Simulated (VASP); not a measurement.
# Cd14InTe16 (a cell with a defect) in VASP: further runs, part 2 of 2

VASP 6.6.1. The steps go on from the part before.

### 3 Single point, HSE06, collinear spin, ferromagnetic start

POSCAR reads:

```
Cd14InTe16                              
1.0
    6.6222820000      6.6222820000      6.6222820000
   -6.6222820000     -6.6222820000      6.6222820000
    6.6222820000     -6.6222820000     -6.6222820000
  Cd              In              Te            
    14     1    16
Direct
     0.2510190649347344    0.0073334227728954    0.7478794385545791
     0.9984054130827111    0.5025776039723833    0.5097035444879633
     0.2494254331463913    0.2513644408734113    0.5127698202304429
     0.5103187794084806    0.9976590903814031    0.5008473399758140
     0.4963072914076431    0.7481329604767748    0.7508831531500919
     0.0065711525899813    0.0109284203538545    0.0059864824180994
     0.0038585954404911    0.7537724681452560    0.2518714779506510
     0.2432330955449920    0.4937738229600226    0.2453327880008388
     0.5020758113027627    0.2521966175464094    0.2483223299330966
     0.7478405671880902    0.9983336778895934    0.2561706408452774
     0.7492268557312416    0.7568312374270633    0.4940200089018663
     0.2388090829608052    0.7434245736680173    0.9910404278022829
     0.4877100573632113    0.4885726006376990    0.9870587584899788
     0.7589156160199252    0.2472581568577055    0.9995927260521835
     0.7606405697482385    0.5037041085060499    0.7489650300005538
     0.2283894151863106    0.2460514614123497    0.7501307159272330
     0.5016704859767122    0.0001944537064682    0.7501078691131444
     0.2464398685274258    0.4973240712497017    0.5003936105661719
     0.5021267301141413    0.2519051488836325    0.5033870651677619
     0.7686099374682035    0.0168381386519873    0.5171142304673315
     0.7515711269482134    0.7512179065192217    0.7497125065010638
     0.9972034582959047    0.4777148523610858    0.7500854058302502
     0.2513208868600483    0.0000121838127297    0.9990878555267312
     0.2521331464856061    0.7505857269444823    0.2501750952420729
     0.4993039884259587    0.5011281775347443    0.2479223494790436
     0.7524394343773101    0.2504706821956791    0.2504186458307900
     0.0012208779137526    0.0028308719869514    0.2522652609003073
     0.9986767505901468    0.7485116240106529    0.4984816942337122
     0.4964822672959493    0.7471919842452504    0.0006993416608935
     0.7498794150811363    0.4993368939107244    0.9958114788150526
     0.0023830145834798    0.2491634601057957    0.9864401479447162
```

INCAR.step1 reads:

```
PREC = Normal ; ENCUT = 400
EDIFF = 1E-5 ; ISMEAR = 0
SIGMA = 0.01 ; LREAL = Auto
LASPH = T ; NELM = 150
ALGO = Normal ; ISIF = 2
LWAVE = T ; LCHARG = F
ISPIN = 2 ; MAGMOM = 0 0 0 0 0 0 0 0 0 0 0 0 0 0 0 0.25 0 0 0 0.25 0 0.25 0 0 0 0 0 0 0 0 0.25
LORBIT = 11 ; AMIX = 0.2
BMIX = 1E-4 ; AMIX_MAG = 0.8
BMIX_MAG = 1E-4 ; ICORELEVEL = 1
GGA = PE ; LUSENCCL = F
```

INCAR.step2 reads:

```
PREC = Normal ; ENCUT = 400
EDIFF = 1E-6 ; ISMEAR = 0
SIGMA = 0.01 ; LREAL = Auto
LASPH = T ; NELM = 150
ALGO = Normal ; ISIF = 2
LWAVE = F ; LCHARG = F
ISPIN = 2 ; MAGMOM = 0 0 0 0 0 0 0 0 0 0 0 0 0 0 0 0.25 0 0 0 0.25 0 0.25 0 0 0 0 0 0 0 0 0.25
LORBIT = 11 ; GGA = PE
LHFCALC = T ; HFSCREEN = 0.2
PRECFOCK = Fast ; AMIX = 0.2
BMIX = 1E-4 ; AMIX_MAG = 0.8
BMIX_MAG = 1E-4 ; ICORELEVEL = 1
ISTART = 1 ; LUSENCCL = F
```

KPOINTS reads:

```
Automatic mesh
0
Gamma
  1 1 1
```

Potentials or basis: VASP PAW PBE potentials, release 64 (Cd, In_d, Te).

Command:

```bash
$ cat potpaw_PBE.64/Cd/POTCAR potpaw_PBE.64/In_d/POTCAR potpaw_PBE.64/Te/POTCAR > POTCAR
$ cp INCAR.step1 INCAR
$ mpirun -np 1 vasp_gam > vasp.out
$ cp INCAR.step2 INCAR
$ mpirun -np 1 vasp_gam > vasp.out
```

Wall time 38 min (1 × NVIDIA H100 80GB with 1 thread of AMD EPYC 7R13 (Zen 3), shared host); peak memory 1.4 GiB.

It converged, with:

| Item | Value |
| --- | --- |
| Free energy | -94.2357 eV |
| Pressure | -1.8 GPa |
| Largest force | 0.339 eV/Å |
| Band gap on the k mesh | 0.31 eV, direct |
| Net moment | 1.00 μB per cell |
| Site moments | Cd -0.00, +0.00; In -0.00; Te +0.04, +0.01, +0.05, +0.13, +0.03, +0.17 μB |
| Valence electrons inside the program's atomic spheres | Cd 10.27; In 11.33; Te 3.50, 3.52, 3.51, 3.48, 3.53, 3.47 |

Forces on the atoms (eV/Å):
```
Cd  -0.060 -0.054  0.090
Cd  -0.015  0.017  0.005
Cd   0.089 -0.081 -0.055
Cd   0.078  0.061  0.030
Cd  -0.013 -0.019  0.040
Cd   0.001  0.007  0.036
Cd  -0.001  0.030 -0.023
Cd   0.013  0.001  0.081
Cd   0.012  0.002 -0.022
Cd   0.003 -0.007  0.044
Cd  -0.028 -0.013  0.045
Cd  -0.002  0.008  0.003
Cd  -0.092  0.106 -0.068
Cd   0.014  0.072  0.016
In   0.027  0.046 -0.010
Te   0.111  0.073  0.130
Te   0.025  0.021 -0.061
Te  -0.016  0.001  0.022
Te   0.041 -0.050  0.151
Te  -0.074  0.044 -0.177
Te   0.097  0.078 -0.111
Te  -0.231 -0.248 -0.002
Te   0.009 -0.019 -0.030
Te   0.010  0.010 -0.028
Te  -0.011  0.002 -0.052
Te   0.013  0.015 -0.027
Te  -0.009 -0.030 -0.032
Te   0.031 -0.019  0.025
Te  -0.008 -0.018  0.033
Te  -0.036  0.047  0.097
Te   0.021 -0.081 -0.149
```

Stress tensor (GPa, compression positive):
```
-1.88  0.26  0.02
 0.26 -1.89 -0.02
 0.02 -0.02 -1.77
```

Levels at points of the mesh, in eV from the valence-band top:
Spin up:
| k point | band 136 | band 137 | band 138 | band 139 | band 140 | band 141 | band 142 | band 143 |
| --- | --- | --- | --- | --- | --- | --- | --- | --- |
| (0.00, 0.00, 0.00) | -0.58 | -0.19 | -0.13 | -0.08 | 1.30 | 2.64 | 3.20 | 3.24 |
Spin down:
```tsv
k point	band 135	band 136	band 137	band 138	band 139	band 140	band 141	band 142
(0.00, 0.00, 0.00)	-0.51	-0.50	-0.10	0.00	0.31	1.32	2.65	3.21
```

Core levels (eV, on the scale of the bands):
```csv
atom,levels
1 Cd,"1s -26513.3, 2s -3930.5, 2p -3525.8, 3s -727.5, 3p -594.8, 3d -387.2, 4s -99.8, 4p -60.9"
2 Cd,"1s -26513.5, 2s -3930.6, 2p -3525.9, 3s -727.6, 3p -594.9, 3d -387.3, 4s -100.0, 4p -61.1"
3 Cd,"1s -26513.4, 2s -3930.6, 2p -3525.9, 3s -727.6, 3p -594.9, 3d -387.3, 4s -99.9, 4p -61.0"
4 Cd,"1s -26513.5, 2s -3930.6, 2p -3525.9, 3s -727.6, 3p -594.9, 3d -387.3, 4s -99.9, 4p -61.0"
5 Cd,"1s -26513.6, 2s -3930.7, 2p -3526.0, 3s -727.7, 3p -595.0, 3d -387.4, 4s -100.0, 4p -61.1"
6 Cd,"1s -26513.5, 2s -3930.7, 2p -3525.9, 3s -727.6, 3p -594.9, 3d -387.4, 4s -100.0, 4p -61.1"
```

Caveat: the PAW data sets were made with another functional, which shifts forces and pressure a little; spin-orbit coupling is left out, which moves the levels of the heavy elements.
